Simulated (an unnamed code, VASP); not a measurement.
## Cross-check of Ti3Se4 (P6_3/m) between VASP and the unnamed code

Wanted: the spread between two codes on one cell, functional and k mesh. The cell is taken from a series of runs on this material, whose earlier steps may have relaxed, scaled, displaced or heated it; both programs get it as it stands.

Calculated with the unnamed code; plane waves, with VASP 6.6.1 beside it; r2SCAN.

### 1. Set-up

It takes space group P6_3/m (No. 176, hexagonal). The conventional cell has a = 9.901 Å, b = 9.901 Å, c = 3.576 Å, α = 90.00°, β = 90.00°, γ = 120.00°. Nearest to Ti lie 6 Se at 2.55 to 2.66 Å. Nearest to Se lie 4 Ti at 2.55 to 2.66 Å. Nearest to Se lie 6 Ti at 2.60 Å. Farther neighbours and most contacts between anions are not listed.

### 2. The unnamed code: relaxation of cell and atoms, r2SCAN

The unnamed code runs on its PAW soft_1 files.

The relaxed volume is the usual yardstick between codes: in a stiff, nearly cubic crystal its relative difference is about their pressure difference at one cell divided by the bulk modulus.

input.yaml

```yaml
crystal:
  lattice:
    - [9.9011555, 0.0, 0.0]
    - [-4.9505778, 8.5746522, 0.0]
    - [0.0, 0.0, 3.5763218]
  atoms:
    - { symbol: Ti, position: [0.51099702, 0.64221137, 0.75] }
    - { symbol: Ti, position: [0.86878565, 0.51099702, 0.25] }
    - { symbol: Ti, position: [0.64221137, 0.13121435, 0.25] }
    - { symbol: Ti, position: [0.35778863, 0.86878565, 0.75] }
    - { symbol: Ti, position: [0.13121435, 0.48900298, 0.75] }
    - { symbol: Ti, position: [0.48900298, 0.35778863, 0.25] }
    - { symbol: Se, position: [0.64809692, 0.95119672, 0.75] }
    - { symbol: Se, position: [0.6969002, 0.64809692, 0.25] }
    - { symbol: Se, position: [0.95119672, 0.3030998, 0.25] }
    - { symbol: Se, position: [0.04880328, 0.6969002, 0.75] }
    - { symbol: Se, position: [0.3030998, 0.35190308, 0.75] }
    - { symbol: Se, position: [0.35190308, 0.04880328, 0.25] }
    - { symbol: Se, position: [0.33333333, 0.66666667, 0.25] }
    - { symbol: Se, position: [0.66666667, 0.33333333, 0.75] }
basis:
  ecutwfc: 500
  xc_grid: 2
hamiltonian:
  xc: r2scan
  pseudopotentials: { kind: paw, paw: { folder: soft_1 } }
kpoints:
  mp_grid: { grid: [5, 5, 11] }
scf:
  occupations: { method: fermi_dirac, width: 0.05 }
  max_iter: 150
output:
  forces: true
  stress: true
relax:
  f_tol: 0.01
  max_steps: 60
  cell: {}
checkpoint:
  write: "../r2scan.run"
  compress: false
  write_wavefunctions: false
  write_every: 100000
```

The run is started by

```sh
$ dft run input.yaml --threads 4 --pin off --max-ram 6594MiB --backend cpu --events-out ev --progress --plain --runs-dir out
```

Numbers of over 12 decimals in the logs are rounded to 6 here.

Log:

```text
Engine: dft, aarch64-unknown-linux-gnu
Pseudopotentials: kind: paw
Pseudopotential: Ti, paw, valence charge 12, recommended cutoff 500 eV (meta_gga), soft_1/Ti.paw
Pseudopotential: Se, paw, valence charge 16, recommended cutoff 500 eV (meta_gga), soft_1/Se.paw
Functional definition: r2SCAN
  parameter k0 = 0.174
  parameter k1 = 0.065
  parameter a1 = 4.9479
  exchange = r2scan_x(k0 = k0, k1 = k1, a1 = a1)
  correlation = r2scan_c
Crystal: 14 atoms, lattice volume = 303.626 Å³
Basis set: ecut = 500 eV, 7729 PW (Γ), exchange–correlation on 150×150×54 points (8 copies of the dense FFT grid, shifted against one another)
Bands: 120, of which v1, the nominal top of the filled ones, is band 100 counted from 1 (99 counted from 0)
Symmetry: 12 space group operations
Space group: P63/m (ITA 176), of the structure as read, at distance tolerance 6.7e-5 Å
k-points: 30 of 275
Non-local potential: Ti, projectors of the file, l = 0: 3, l = 1: 2, l = 2: 3, l = 3: 1
Non-local potential: Se, projectors of the file, l = 0: 2, l = 1: 2, l = 2: 3, l = 3: 1
PAW form: soft (Blöchl's): semilocal exchange-correlation on the pseudo side does not see the compensation charge
PAW frozen core: Ti, regenerated for the run's functional (the file was generated under x = pbe(κ = 0.804, μ = 0.219515), c = pbe(β = 0.066725))
PAW frozen core: Se, regenerated for the run's functional (the file was generated under x = pbe(κ = 0.804, μ = 0.219515), c = pbe(β = 0.066725))
PAW one-centre angular grid: Ti, 590 points (default); XC on 160 Gauss nodes
PAW one-centre angular grid: Se, 590 points (default); XC on 160 Gauss nodes
Initial density: superposition of atomic densities (chi_scale 0.1, normalization cell, long waves kept (reshape's long-wave potential 0.34 eV rms))
Initial wavefunctions: pseudopotential atomic-orbital guess
Functional: x = r2scan, c = r2scan; τ floored in thin density (d = 2e-4 eV/Å³)
SCF iter   1: F=—  HF=-58881.814087 eV  |F-HF|=—  |Δ(HF+E_count)|=         —  Δρ=1.03e-1  dr2=8.82e1  dr2_τ=9.43e-1  ethr=3.10e-3  ⟨swp⟩=6.2  Hψ=12185  notcnv=0
preconditioner: auto → LDOS  [metal: Δε(μ)=0.011 eV  Ē_g=6.325 eV  σ=0.050 eV  W_gap=0.05  n_scr=80 (ndim 8)  ℏωp=18.1 eV  f_vac=0.118  D(μ)=5.09/eV (n_scr^D=18)  β→1.0]
SCF iter   2: F=—  HF=-58894.263434 eV  |F-HF|=—  |Δ(HF+E_count)|=    1.24e1  Δρ=1.13e-1  dr2=1.28e2  dr2_τ=3.67e0  ethr=3.10e-3  ⟨swp⟩=8.3  Hψ=11411  notcnv=0  defer=100
SCF iter   3: F=—  HF=-58873.194373 eV  |F-HF|=—  |Δ(HF+E_count)|=    2.11e1  Δρ=4.79e-2  dr2=1.46e1  dr2_τ=2.17e-1  ethr=3.10e-3  ⟨swp⟩=6.5  Hψ=9880  notcnv=0  defer=175
SCF iter   4: F=—  HF=-58870.685191 eV  |F-HF|=—  |Δ(HF+E_count)|=    2.51e0  Δρ=1.43e-2  dr2=8.95e-1  dr2_τ=1.90e-2  ethr=3.10e-3  ⟨swp⟩=5.9  Hψ=6852  notcnv=0  defer=148
SCF iter   5: F=—  HF=-58870.626232 eV  |F-HF|=—  |Δ(HF+E_count)|=   5.90e-2  Δρ=6.24e-3  dr2=2.30e-1  dr2_τ=7.51e-3  ethr=4.48e-4  ⟨swp⟩=5.9  Hψ=6910  notcnv=0  defer=145
SCF iter   6: F=—  HF=-58870.595674 eV  |F-HF|=—  |Δ(HF+E_count)|=   3.06e-2  Δρ=3.29e-3  dr2=6.70e-2  dr2_τ=1.08e-3  ethr=1.15e-4  ⟨swp⟩=2.7  Hψ=4657  notcnv=0  defer=135
SCF iter   7: F=—  HF=-58870.584508 eV  |F-HF|=—  |Δ(HF+E_count)|=   1.12e-2  Δρ=5.84e-4  dr2=1.72e-3  dr2_τ=1.86e-5  ethr=3.35e-5  ⟨swp⟩=2.2  Hψ=4648  notcnv=0  defer=133
SCF iter   8: F=—  HF=-58870.584213 eV  |F-HF|=—  |Δ(HF+E_count)|=   2.95e-4  Δρ=2.88e-4  dr2=4.35e-4  dr2_τ=9.60e-6  ethr=8.59e-7  ⟨swp⟩=2.0  Hψ=6035  notcnv=0  defer=132
SCF iter   9: F=—  HF=-58870.584160 eV  |F-HF|=—  |Δ(HF+E_count)|=   5.34e-5  Δρ=3.67e-5  dr2=7.15e-6  dr2_τ=1.47e-7  ethr=2.17e-7  ⟨swp⟩=2.0  Hψ=4284  notcnv=0  defer=132
SCF iter  10: F=—  HF=-58870.584433 eV  |F-HF|=—  |Δ(HF+E_count)|=   2.73e-4  Δρ=1.17e-5  dr2=8.35e-7  dr2_τ=2.83e-8  ethr=3.57e-9  ⟨swp⟩=2.9  Hψ=6801  notcnv=0  defer=132
SCF iter  11: F=-58870.584434 eV  HF=-58870.584434 eV  |F-HF|=4.89e-8  |Δ(HF+E_count)|=   4.86e-7  Δρ=3.87e-6  dr2=6.93e-8  dr2_τ=2.18e-9  ethr=5.00e-11  ⟨swp⟩=3.9  Hψ=14448  notcnv=0
SCF 1 converged in 11 iterations: F = -58870.584434 eV  dr2 = 6.93e-8
  greatest PAW one-centre occupation: 1.000 electrons in one spin orbital (limit 2), on the Se atom at site 13 (counted from 0), in its partial waves of l = 2
relax step   1: F+E_penalty+E_count = -58870.58443366 eV  Δ(F+E_penalty+E_count) = +0.000e0 eV  max|allowed force component| = 4.147e-2 eV/Å  Δτ_max = 0.0000 Å  P = -0.172 GPa  Ω = 303.626 Å³  (11 SCF iters, dr2 threshold 1.00e-7 eV, accepted)
[...]
relax step   2: F+E_penalty+E_count = -58870.58506176 eV  Δ(F+E_penalty+E_count) = -6.281e-4 eV  max|allowed force component| = 4.004e-2 eV/Å  Δτ_max = 0.0107 Å  P = +0.056 GPa  Ω = 303.724 Å³  energy of the carried Pulay correction = -2.527e-5 eV  (6 SCF iters, dr2 threshold 1.89e-7 eV, accepted)
[...]
relax step   3: F+E_penalty+E_count = -58870.58604745 eV  Δ(F+E_penalty+E_count) = -9.857e-4 eV  max|allowed force component| = 3.777e-3 eV/Å  Δτ_max = 0.0063 Å  P = +0.015 GPa  Ω = 303.402 Å³  energy of the carried Pulay correction = +5.763e-5 eV  (6 SCF iters, dr2 threshold 1.00e-7 eV, accepted)
[...]
relax step   4: F+E_penalty+E_count = -58870.58598735 eV  Δ(F+E_penalty+E_count) = +6.010e-5 eV  max|allowed force component| = 3.793e-3 eV/Å  Δτ_max = 0.0000 Å  P = +0.015 GPa  Ω = 303.402 Å³  stress off target by 1.99e-2 GPa  SCF on the basis re-selected at this cell (its energy is not comparable with the rows above)  (6 SCF iters)
basis re-selected at this cell: Δ(F+E_penalty+E_count) = +6.010e-5 eV, ΔP = -0.000 GPa vs the last step (what re-selecting the basis moved, of the pressure what is left beyond the Pulay correction that the steps carried, after the strain that the cell walked since its last selection, with what the two solves' SCF thresholds leave and, on support functions, any second-order correction that the steps lacked; it is no m [...]
SCF converged after 6 iterations
Free energy (F): -58870.585987 eV
Harris-Foulkes:  -58870.585987 eV  (|F-HF|=0.00e0)
Internal energy: -58870.545214 eV  (E = F + TS)
E sigma→0 (E₀):  -58870.565601 eV
Entropy (-TS):   -0.040773 eV (-2.912 meV/atom)
Fermi energy:    9.941232 eV
--- Per-component energies (eV) ---
  E_band       = -4350.325178
  E_kinetic    = 2583.570477
  E_local      = -33238.450545  (includes V_loc(G=0)·N_el)
  E_nonlocal   = -2474.171510
  E_hartree    = 16551.481074
  E_xc         = -1329.095783
  E_vxc        = -1754.366402  (∫ρ·V_xc dr)
  E_paw        = -23435.857540  (= ΣΔE_a)
  E_vpaw       = -2670.619454  (= ΣTr[D̂ρ^β])
  E_aug_tail   = -0.000186  (compensation charges beyond the density's cutoff)
  E_vtau       = 100.750466  (kinetic-family band-sum trace: ∫τ·v_τ [+ j·A + Jᵃ·Aᵃ] dr)
  E_ewald      = -17512.382384
  E_core_change = -15.638818  (= ΣΔE_core)
  E_smearing   = -0.040773  (= −TS)
  E_closure    = 0.000000  (closes the sum)
  Σ components = -58870.585987   (vs F -58870.585987, Δ=0.00e0)
--- Forces (eV/Å), atoms counted from 1 ---
  atom   1  Ti    -0.00368743     0.00119886     0.00000000
  atom   2  Ti    -0.00288195    -0.00259398     0.00000000
  atom   3  Ti    -0.00080547     0.00379283     0.00000000
  atom   4  Ti     0.00080547    -0.00379283     0.00000000
  atom   5  Ti     0.00288195     0.00259398     0.00000000
  atom   6  Ti     0.00368743    -0.00119886     0.00000000
  atom   7  Se     0.00214758    -0.00291322     0.00000000
  atom   8  Se     0.00359671     0.00040325     0.00000000
  atom   9  Se    -0.00144913    -0.00331646     0.00000000
  atom  10  Se     0.00144913     0.00331646     0.00000000
  atom  11  Se    -0.00359671    -0.00040325     0.00000000
  atom  12  Se    -0.00214758     0.00291322     0.00000000
  atom  13  Se     0.00000000     0.00000000     0.00000000
  atom  14  Se    -0.00000000    -0.00000000     0.00000000
  max |Σ_I F_I| component: 2.60e-18 eV/Å
--- Stress (GPa, compression-positive) ---
        0.012047       0.000000       0.000000
       -0.000000       0.012047       0.000000
        0.000000       0.000000       0.019884
  P = ⅓ Tr σ = 0.0147 GPa (0.147 kbar)
--- Relaxed structure (3 steps of the walk, 3 accepted, 1 SCFs on fresh bases) ---
  F+E_penalty+E_count = -58870.58598735 eV   max|allowed force component| = 3.793e-3 eV/Å   (the final SCF, on the basis selected at the relaxed cell)
  cell:  # Å, volume = 303.4022 Å³
    - [9.889539, 2.8833645328214608e-8, 0.0]
    - [-4.944770, 8.564592, 0.0]
    - [0.0, 0.0, 3.582085]
  atoms:
    - { symbol: Ti, position: [0.510771, 0.642535, 0.750000] }
    - { symbol: Ti, position: [0.868237, 0.510771, 0.25] }
    - { symbol: Ti, position: [0.642535, 0.131763, 0.25] }
    - { symbol: Ti, position: [0.357465, 0.868237, 0.750000] }
    - { symbol: Ti, position: [0.131763, 0.489229, 0.750000] }
    - { symbol: Ti, position: [0.489229, 0.357465, 0.25] }
    - { symbol: Se, position: [0.647760, 0.951392, 0.750000] }
    - { symbol: Se, position: [0.696367, 0.647760, 0.25] }
    - { symbol: Se, position: [0.951392, 0.303633, 0.25] }
    - { symbol: Se, position: [0.048608, 0.696367, 0.750000] }
    - { symbol: Se, position: [0.303633, 0.352240, 0.750000] }
    - { symbol: Se, position: [0.352240, 0.048608, 0.25] }
    - { symbol: Se, position: [0.333333, 0.666667, 0.25] }
    - { symbol: Se, position: [0.666667, 0.333333, 0.750000] }
```

The job ended after 2.8 min (4 threads of Arm Neoverse V1, shared host; peak memory 2.1 GiB).

The column dr2 measures how far the density is from self-consistency, as an energy; F and HF (Harris–Foulkes) agree once it is small.

[end of part 1 of 2]

[Lines on the potential files, build, host, timing and source positions are cut from VASP's logs without a mark.]

[Logs are printed without paths, hosts, clocks, repeated set-up lines and the standing remarks that a program may print on its own settings, such as how far it seeks lower states.]

[Hosts, paths, dates, database ids (printed as entryN), source tags and the programs' standing remarks are cut or masked in the printed files.]

[VASP runs that did not converge can be left out without a line of their own.]
